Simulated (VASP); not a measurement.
Write the native input for VASP 6.6.1 that does the following.

- Task: single point
- Functional: PBE
- Potentials or basis: VASP PAW PBE potentials, release 64 (Li_sv, Fe, N)
- Cutoff: 520 eV
- k mesh: 6 × 6 × 4
- Occupations: fermi-dirac, width 0.019 eV
- Spin: no spin polarisation
- Dipole correction: no
- Further INCAR settings: ALGO = Normal; EDIFF = 1e-07; NBANDS = 15

The structure of LiFeN lies in POSCAR:

```
LiFeN
1.0
    3.1006003459      0.0000000000      0.0000000000
   -1.5503001730      2.6851986665      0.0000000000
    0.0000000000      0.0000000000      4.1453390000
Li Fe N
1 1 1
Direct
    0.3333333333      0.6666666667      0.0000000000
    0.6666666667      0.3333333333      0.5000000000
    0.3333333333      0.6666666667      0.5000000000
```

The cell comes from a database or a generator and needn't be the stable form of this composition.

One way to write it, as run:

INCAR

```
PREC = Accurate
ENCUT = 520
EDIFF = 1E-7
ISMEAR = -1
SIGMA = 0.019
LREAL = False
LASPH = True
NELM = 100
ALGO = Normal
ISIF = 2
LWAVE = False
LCHARG = True
GGA = PE
LELF = True
LVHAR = True
NBANDS = 15
```

KPOINTS

```
regular mesh
0
Gamma
  6 6 4
```

Potentials or basis: VASP PAW PBE potentials, release 64 (Li_sv, Fe, N).

Command:

```sh
$ cat potpaw_PBE.64/Li_sv/POTCAR potpaw_PBE.64/Fe/POTCAR potpaw_PBE.64/N/POTCAR > POTCAR
$ mpirun -np 1 vasp_std > vasp.out
```

It gave:

```json
{
  "Band gap on the k mesh": "none (metal or under the smearing width)"
}
```

Caveat: the k mesh is coarse (spacing up to 0.39 Å⁻¹), so the values aren't converged; the run has no spin polarisation.

Run time: 12 s on 1 thread of Intel(R) Xeon(R) Platinum 8259CL CPU @ 2.50GHz (Skylake/Cascade Lake) (shared host), peak memory 0.15 GiB.
